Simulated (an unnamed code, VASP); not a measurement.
# Cross-check of Na2CaSi7B12O34 (glassy 47SiO2-40B2O3-7CaO-7Na2O (mol %)) between VASP and the unnamed code

Wanted: the spread between two codes on one cell, functional and k mesh. Of the first pair: The structure shown is the start of the unnamed-code relaxation below; VASP solves that cell, so the two are compared at the walk's first step.

Calculated with the unnamed code; plane waves, with VASP 6.6.1 beside it; PBE.

## (1) The structure

The cell holds 112 atoms: 14 Si, 24 B, 2 Ca, 4 Na and 68 O. Its edges and angles: a = 11.050 Å, b = 11.050 Å, c = 11.050 Å, α = 90.0°, β = 90.0°, γ = 90.0°. As first built, before any earlier steps moved the atoms or strained the cell (in the runner's words): 112 atoms (14 Si, 24 B, 2 Ca, 4 Na, 68 O) placed at random at 2.17 g/cm^3, melted at 3000 K for 20 ps at fixed volume with the Buckingham and Coulomb pair potential of Guillot and Sator (Geochim. Cosmochim. Acta 71, 1249 (2007)) with the boron terms of Wang et al. (J. Non-Cryst. Solids 498, 294 (2018)). Quenched from 3000 K to 300 K at 20 K/ps and fixed volume, held 10 ps at zero pressure, then minimised at fixed cell.

## (2) the unnamed code: relaxation, PBE

The unnamed code runs on its default PAW (the set named soft_2) files.

The two programs are compared at the cell with which this relaxation starts, whose forces are those of its first step.

input.yaml

```yaml
crystal:
  lattice:
    - [11.04963, 0.0, 0.0]
    - [0.0, 11.04963, 0.0]
    - [0.0, 0.0, 11.04963]
  atoms:
    - { symbol: Si, position: [0.29413, 0.69063, 0.9605] }
    - { symbol: Si, position: [0.33616, 0.99979, 0.18958] }
    - { symbol: Si, position: [0.30729, 0.44398, 0.54045] }
    - { symbol: Si, position: [0.68997, 0.49626, 0.09029] }
    - { symbol: Si, position: [0.61775, 0.94691, 0.22449] }
    - { symbol: Si, position: [0.29907, 0.61808, 0.33136] }
    - { symbol: Si, position: [0.08585, 0.67839, 0.6004] }
    - { symbol: Si, position: [0.76973, 0.38747, 0.3465] }
    - { symbol: Si, position: [0.56058, 0.85901, 0.85823] }
    - { symbol: Si, position: [0.06966, 0.52333, 0.02674] }
    - { symbol: Si, position: [0.84418, 0.12271, 0.95682] }
    - { symbol: Si, position: [0.7547, 0.73495, 0.36694] }
    - { symbol: Si, position: [0.41657, 0.09981, 0.9488] }
    - { symbol: Si, position: [0.65321, 0.25641, 0.70302] }
    - { symbol: B, position: [0.77691, 0.98464, 0.76104] }
    - { symbol: B, position: [0.13829, 0.8289, 0.25947] }
    - { symbol: B, position: [0.89925, 0.35349, 0.66012] }
    - { symbol: B, position: [0.1709, 0.41934, 0.23708] }
    - { symbol: B, position: [0.30719, 0.16177, 0.71376] }
    - { symbol: B, position: [0.99735, 0.50514, 0.40914] }
    - { symbol: B, position: [0.20392, 0.89098, 0.62574] }
    - { symbol: B, position: [0.12643, 0.27999, 0.60383] }
    - { symbol: B, position: [0.11043, 0.00442, 0.43351] }
    - { symbol: B, position: [0.98771, 0.54363, 0.79153] }
    - { symbol: B, position: [0.50253, 0.0703, 0.60892] }
    - { symbol: B, position: [0.33293, 0.49507, 0.80686] }
    - { symbol: B, position: [0.87273, 0.83662, 0.59002] }
    - { symbol: B, position: [0.54755, 0.37467, 0.50332] }
    - { symbol: B, position: [0.53612, 0.67319, 0.4119] }
    - { symbol: B, position: [0.83629, 0.65378, 0.94493] }
[... 76 atom lines left out ...]
    - { symbol: O, position: [0.96628, 0.59611, 0.10574] }
    - { symbol: O, position: [0.32508, 0.06736, 0.05882] }
    - { symbol: O, position: [0.91325, 0.64235, 0.84556] }
    - { symbol: O, position: [0.20366, 0.29524, 0.27213] }
    - { symbol: O, position: [0.62813, 0.27723, 0.84573] }
    - { symbol: O, position: [0.20262, 0.72458, 0.30561] }
kpoints:
  mp_grid: { grid: [1, 1, 1] }
hamiltonian:
  xc: pbe
scf:
  occupations: { method: fixed }
output:
  forces: true
relax:
  f_tol: 0.05
  max_steps: 150
  cell: {}
```

Launch:

```sh
$ dft run input.yaml --threads 4 --pin off --max-ram 8192MiB --backend cpu --events-out ev --progress --plain --runs-dir out
```

Numbers of over 12 decimals in the logs are rounded to 6 here.

What it wrote:

```text
Engine: dft, aarch64-unknown-linux-gnu
Pseudopotentials: kind: paw
Pseudopotential: Si, paw, valence charge 4, recommended cutoff 420 eV (normal), Si.paw
Pseudopotential: B, paw, valence charge 3, recommended cutoff 420 eV (normal), B.paw
Pseudopotential: Ca, paw, valence charge 10, recommended cutoff 420 eV (normal), Ca.paw
Pseudopotential: Na, paw, valence charge 9, recommended cutoff 420 eV (normal), Na.paw
Pseudopotential: O, paw, valence charge 6, recommended cutoff 420 eV (normal), O.paw
Functional definition: PBE
  parameter kappa = 0.804
  parameter beta = 0.066725
  exchange = pbe_x(kappa = kappa, mu = beta*pi^2/3)
  correlation = pbe_c(beta = beta)
Crystal: 112 atoms, lattice volume = 1349.097 Å³
Basis set: ecut = 420 eV, 26193 PW (Γ), exchange–correlation on 150×150×150 points (8 copies of the dense FFT grid, shifted against one another)
Bands: 408, of which v1, the nominal top of the filled ones, is band 296 counted from 1 (295 counted from 0)
Symmetry: 1 space group operations
Space group: P1 (ITA 1), of the structure as read, at distance tolerance 1.1e-4 Å
k-points: 1
Non-local potential: Si, projectors of the file, l = 0: 2, l = 1: 2, l = 2: 2
Non-local potential: B, projectors of the file, l = 0: 2, l = 1: 2, l = 2: 1
Non-local potential: Ca, projectors of the file, l = 0: 3, l = 1: 2, l = 2: 2
Non-local potential: Na, projectors of the file, l = 0: 3, l = 1: 2, l = 2: 1
Non-local potential: O, projectors of the file, l = 0: 2, l = 1: 2, l = 2: 1
PAW form: soft (Blöchl's): semilocal exchange-correlation on the pseudo side does not see the compensation charge
PAW one-centre angular grid: Si, 110 points (default); XC on 64 Gauss nodes
PAW one-centre angular grid: B, 110 points (default); XC on 64 Gauss nodes
PAW one-centre angular grid: Ca, 110 points (default); XC on 64 Gauss nodes
PAW one-centre angular grid: Na, 110 points (default); XC on 64 Gauss nodes
PAW one-centre angular grid: O, 110 points (default); XC on 64 Gauss nodes
Initial density: superposition of atomic densities (neutral atoms: chi_scale 0, normalization atom), corrected by the library's trained network
Initial wavefunctions: pseudopotential atomic-orbital guess
Functional: x = pbe(κ = 0.804, μ = 0.219515), c = pbe(β = 0.066725)
SCF iter   1: F=—  HF=-60910.923541 eV  |F-HF|=—  |Δ(HF+E_count)|=         —  Δρ=3.29e-3  dr2=1.36e-1  ethr=1.77e-3  ⟨swp⟩=9.0  Hψ=1321  notcnv=0  defer=110
preconditioner: auto → Resta (q_TF=auto, 2.378 Å⁻¹)  ε∞=3.0  [insulator: Δε(μ)=3.611 eV  Ē_g=17.239 eV  n_scr=304 (ndim 8)  ℏωp=24.3 eV  f_vac=0.151  ε∞_Penn≈3.0]
SCF iter   2: F=—  HF=-60910.928081 eV  |F-HF|=—  |Δ(HF+E_count)|=   4.54e-3  Δρ=1.68e-3  dr2=3.13e-2  ethr=2.30e-5  ⟨swp⟩=5.0  Hψ=629  notcnv=0  defer=110
SCF iter   3: F=—  HF=-60910.930588 eV  |F-HF|=—  |Δ(HF+E_count)|=   2.51e-3  Δρ=6.79e-4  dr2=7.73e-3  ethr=5.29e-6  ⟨swp⟩=3.0  Hψ=509  notcnv=0  defer=89
automatic band count: iteration 3 solves 387 bands in place of 408: the levels show a gap, and the empty bands left out lie too high to hold charge; the band table lists the bands solved (type scf.n_extra_bands for more)
SCF iter   4: F=—  HF=-60910.931204 eV  |F-HF|=—  |Δ(HF+E_count)|=   6.16e-4  Δρ=2.33e-4  dr2=8.41e-4  ethr=1.31e-6  ⟨swp⟩=3.0  Hψ=509  notcnv=0  defer=89
SCF iter   5: F=—  HF=-60910.931188 eV  |F-HF|=—  |Δ(HF+E_count)|=   1.58e-5  Δρ=1.29e-4  dr2=2.32e-4  ethr=1.42e-7  ⟨swp⟩=3.0  Hψ=521  notcnv=0  defer=89
SCF iter   6: F=—  HF=-60910.931203 eV  |F-HF|=—  |Δ(HF+E_count)|=   1.46e-5  Δρ=5.76e-5  dr2=4.85e-5  ethr=3.91e-8  ⟨swp⟩=3.0  Hψ=510  notcnv=0  defer=89
SCF iter   7: F=—  HF=-60910.929059 eV  |F-HF|=—  |Δ(HF+E_count)|=   2.14e-3  Δρ=2.02e-5  dr2=6.41e-6  ethr=8.20e-9  ⟨swp⟩=2.0  Hψ=677  notcnv=0  defer=89
SCF iter   8: F=—  HF=-60910.929061 eV  |F-HF|=—  |Δ(HF+E_count)|=   1.90e-6  Δρ=1.24e-5  dr2=1.81e-6  ethr=1.08e-9  ⟨swp⟩=2.0  Hψ=531  notcnv=0  defer=89
SCF iter   9: F=-60910.929061 eV  HF=-60910.929061 eV  |F-HF|=4.24e-8  |Δ(HF+E_count)|=   1.17e-7  Δρ=2.43e-6  dr2=7.96e-8  ethr=1.69e-11  ⟨swp⟩=3.0  Hψ=1493  notcnv=0
SCF 1 converged in 9 iterations: F = -60910.929061 eV  dr2 = 7.96e-8
  greatest PAW one-centre occupation: 0.999 electrons in one spin orbital (limit 2), on the Na atom at site 43 (counted from 0), in its partial waves of l = 0
relax step   1: F+E_penalty+E_count = -60910.92906118 eV  Δ(F+E_penalty+E_count) = +0.000e0 eV  max|allowed force component| = 2.870e0 eV/Å  Δτ_max = 0.0000 Å  P = -3.209 GPa  Ω = 1349.097 Å³  (9 SCF iters, dr2 threshold 1.00e-7 eV, accepted)
Crystal: 112 atoms, lattice volume = 1344.063 Å³
Basis set: ecut = 420 eV, 26243 PW (Γ), exchange–correlation on 150×150×150 points (8 copies of the dense FFT grid, shifted against one another)
Initial density: handed on by an earlier stage of this run
Initial wavefunctions: those handed on with the density
[...]
- { symbol: Si, position: [0.297635, 0.616035, 0.364046] }
    - { symbol: Si, position: [0.016081, 0.649031, 0.602556] }
    - { symbol: Si, position: [0.754008, 0.388439, 0.328038] }
    - { symbol: Si, position: [0.576849, 0.844367, 0.820887] }
    - { symbol: Si, position: [0.090676, 0.539106, 0.050039] }
    - { symbol: Si, position: [0.847569, 0.110517, 0.950335] }
    - { symbol: Si, position: [0.756552, 0.757209, 0.362621] }
    - { symbol: Si, position: [0.429540, 0.076675, 0.937214] }
    - { symbol: Si, position: [0.670790, 0.281339, 0.696113] }
    - { symbol: B, position: [0.804273, 0.959970, 0.757778] }
    - { symbol: B, position: [0.159435, 0.832595, 0.278447] }
    - { symbol: B, position: [0.912573, 0.350075, 0.697750] }
    - { symbol: B, position: [0.166044, 0.410252, 0.254016] }
    - { symbol: B, position: [0.314021, 0.169985, 0.737818] }
    - { symbol: B, position: [0.980082, 0.475173, 0.404571] }
    - { symbol: B, position: [0.143819, 0.873451, 0.612171] }
    - { symbol: B, position: [0.145793, 0.298337, 0.642106] }
    - { symbol: B, position: [0.135464, 0.016873, 0.439126] }
    - { symbol: B, position: [0.981637, 0.545972, 0.821443] }
    - { symbol: B, position: [0.506699, 0.097286, 0.628743] }
    - { symbol: B, position: [0.336652, 0.495000, 0.829183] }
    - { symbol: B, position: [0.845318, 0.816728, 0.584776] }
    - { symbol: B, position: [0.562150, 0.388508, 0.509031] }
    - { symbol: B, position: [0.526721, 0.695294, 0.408533] }
    - { symbol: B, position: [0.832336, 0.648689, 0.965586] }
    - { symbol: B, position: [0.628095, 0.260030, 0.956056] }
    - { symbol: B, position: [0.970527, 0.697114, 0.215060] }
    - { symbol: B, position: [0.226113, 0.178767, 0.320810] }
    - { symbol: B, position: [0.767638, 0.876047, 0.026883] }
    - { symbol: B, position: [0.522971, 0.685222, 0.00811826] }
    - { symbol: B, position: [0.510504, 0.856043, 0.585365] }
    - { symbol: B, position: [0.797403, 0.131612, 0.243538] }
    - { symbol: B, position: [0.169820, 0.887250, 0.835804] }
    - { symbol: Ca, position: [0.387491, 0.372789, 0.093419] }
    - { symbol: Ca, position: [0.041210, 0.969910, 0.079989] }
    - { symbol: Na, position: [0.135360, 0.289999, 0.918334] }
    - { symbol: Na, position: [0.027896, 0.080759, 0.725096] }
    - { symbol: Na, position: [0.723275, 0.572505, 0.737423] }
    - { symbol: Na, position: [0.981380, 0.268505, 0.168573] }
    - { symbol: O, position: [0.611541, 0.395601, 0.621900] }
    - { symbol: O, position: [0.327041, 0.416421, 0.919523] }
    - { symbol: O, position: [0.581623, 0.719622, 0.901572] }
    - { symbol: O, position: [0.203038, 0.865289, 0.715595] }
    - { symbol: O, position: [0.335657, 0.622321, 0.843455] }
    - { symbol: O, position: [0.617138, 0.149954, 0.643198] }
    - { symbol: O, position: [0.412636, 0.733140, 0.038821] }
    - { symbol: O, position: [0.200616, 0.220435, 0.721360] }
    - { symbol: O, position: [0.051502, 0.417633, 0.318766] }
    - { symbol: O, position: [0.206903, 0.361642, 0.557701] }
    - { symbol: O, position: [0.060652, 0.589345, 0.723982] }
    - { symbol: O, position: [0.693900, 0.850622, 0.276558] }
    - { symbol: O, position: [0.142782, 0.989429, 0.559956] }
    - { symbol: O, position: [0.263192, 0.496958, 0.278332] }
    - { symbol: O, position: [0.113498, 0.930837, 0.357013] }
    - { symbol: O, position: [0.815124, 0.282457, 0.661305] }
    - { symbol: O, position: [0.793209, 0.839036, 0.480483] }
    - { symbol: O, position: [0.716444, 0.886796, 0.808413] }
    - { symbol: O, position: [0.797487, 0.753706, 0.030335] }
    - { symbol: O, position: [0.805297, 0.258237, 0.277439] }
    - { symbol: O, position: [0.324754, 0.125744, 0.849760] }
    - { symbol: O, position: [0.048995, 0.489602, 0.918985] }
    - { symbol: O, position: [0.897825, 0.072452, 0.211464] }
    - { symbol: O, position: [0.857029, 0.453706, 0.408936] }
[...]
- { symbol: O, position: [0.778640, 0.536484, 0.990342] }
    - { symbol: O, position: [0.051993, 0.790517, 0.208718] }
    - { symbol: O, position: [0.979438, 0.598115, 0.134557] }
    - { symbol: O, position: [0.353070, 0.045896, 0.058242] }
    - { symbol: O, position: [0.911101, 0.652208, 0.871224] }
    - { symbol: O, position: [0.220528, 0.284377, 0.256583] }
    - { symbol: O, position: [0.640496, 0.306417, 0.834596] }
    - { symbol: O, position: [0.218793, 0.734802, 0.338347] }
```

Run time: 5.8 min. Hardware: 4 threads of Arm Neoverse V2, shared host; peak memory 1.7 GiB.

Reading the cycles: dr2 is the Hartree energy of the density residual (eV), the measure of convergence; HF is the Harris–Foulkes estimate of the energy, which meets the free energy F at convergence.

## (3) VASP: single point, PBE, start cell, pair 1

The same cell, functional and mesh now go to VASP, with its own data sets.

Lines of VASP's logs that name or quote its potential files are left out.

INCAR

```
SYSTEM = Na2CaSi7B12O34
PREC = Accurate
ENCUT = 520
EDIFF = 1E-06
NELM = 120
ISMEAR = 0
SIGMA = 0.01
LREAL = Auto
ALGO = Normal
GGA = PE
NBANDS = 384
LORBIT = 11
LWAVE = .FALSE.
LCHARG = .FALSE.
ISIF = 2
LASPH = .TRUE.
GGA_COMPAT = .FALSE.
EFERMI = MIDGAP
NCORE = 4
```

POSCAR

```
Na2CaSi7B12O34
1.0
   11.0496300000      0.0000000000      0.0000000000
    0.0000000000     11.0496300000      0.0000000000
    0.0000000000      0.0000000000     11.0496300000
Si B Ca Na O
14 24 2 4 68
Direct
    0.2941274957      0.6906294600      0.9605027499
    0.3361560523      0.9997891332      0.1895810086
    0.3072863073      0.4439786672      0.5404524857
    0.6899688044      0.4962609608      0.0902926161
    0.6177491916      0.9469095345      0.2244871548
    0.2990688376      0.6180840444      0.3313595116
    0.0858490284      0.6783937562      0.6004001944
    0.7697271311      0.3874699877      0.3465002901
    0.5605798565      0.8590061387      0.8582278321
    0.0696584411      0.5233297405      0.0267429769
    0.8441821129      0.1227099912      0.9568193686
    0.7547040037      0.7349476860      0.3669444135
    0.4165659846      0.0998132969      0.9488010006
    0.6532073925      0.2564067756      0.7030190151
    0.7769128921      0.9846393047      0.7610390574
    0.1382942234      0.8288965332      0.2594657016
    0.8992518302      0.3534869493      0.6601216511
    0.1709016501      0.4193443581      0.2370758116
    0.3071867565      0.1617701226      0.7137614563
    0.9973456125      0.5051390861      0.4091358715
    0.2039163302      0.8909800600      0.6257404094
    0.1264295728      0.2799912757      0.6038301735
    0.1104290370      0.0044164375      0.4335077283
    0.9877072807      0.5436290627      0.7915287661
    0.5025326640      0.0703009965      0.6089163167
    0.3329342249      0.4950663506      0.8068595962
    0.8727260551      0.8366162487      0.5900197563
    0.5475477459      0.3746731791      0.5033200207
    0.5361174990      0.6731899620      0.4118961449
    0.8362904459      0.6537775473      0.9449275677
[... 76 atom lines left out ...]
    0.9662766989      0.5961104580      0.1057410972
    0.3250787583      0.0673597215      0.0588164491
    0.9132522989      0.6423473003      0.8455577246
    0.2036629281      0.2952406551      0.2721267590
    0.6281296297      0.2772310023      0.8457296760
    0.2026221692      0.7245762980      0.3056120431
```

KPOINTS

```
Automatic mesh
0
Gamma
1 1 1
0 0 0
```

PAW data sets: Si, B, Ca_sv, Na_pv and O (PBE family, release 64).

Launch:

```sh
$ mpirun -np 16 vasp_gam
```

What it wrote:

```text
[banner, memory and clock lines left out]
running   16 mpi-ranks, on    1 nodes
[...]
LDA part: xc-table for (Slater+PW92), standard interpolation
 POSCAR, INCAR and KPOINTS ok, starting setup
[...]
entering main loop
       N       E                     dE             d eps       ncg     rms          rms(c)
DAV:   1     0.628633031584E+04    0.62863E+04   -0.34031E+05   768   0.158E+03
DAV:   2    -0.239668034411E+03   -0.65260E+04   -0.61928E+04   936   0.417E+02
DAV:   3    -0.924820953255E+03   -0.68515E+03   -0.67332E+03   912   0.153E+02
DAV:   4    -0.952197525761E+03   -0.27377E+02   -0.27172E+02   960   0.327E+01
[...]
DAV:  17    -0.855402044265E+03   -0.12068E-05   -0.60141E-05  1024   0.195E-02    0.112E-02
DAV:  18    -0.855402045538E+03   -0.12730E-05   -0.10366E-05   880   0.935E-03    0.504E-03
DAV:  19    -0.855402045481E+03    0.57291E-07   -0.19619E-06   672   0.449E-03
   1 F= -.85540205E+03 E0= -.85540205E+03  d E =0.000000E+00
```

OUTCAR, selected parts (step 3):

```text
  FREE ENERGIE OF THE ION-ELECTRON SYSTEM (eV)
  ---------------------------------------------------
  free  energy   TOTEN  =      -855.4020454808 eV

  energy  without entropy=     -855.4020454808  energy(sigma->0) =     -855.40204548
```

The run ends at a pressure of -3.07 GPa, with forces up to 3.8 eV/Å.

(Continued in part 2 of 2.)

[Lines on the potential files, build, host, timing and source positions are cut from VASP's logs without a mark.]

[Logs are printed without paths, hosts, clocks, repeated set-up lines and the standing remarks that a program may print on its own settings, such as how far it seeks lower states.]

[Hosts, paths, dates, database ids (printed as entryN), source tags and the programs' standing remarks are cut or masked in the printed files.]

[VASP runs that did not converge can be left out without a line of their own.]
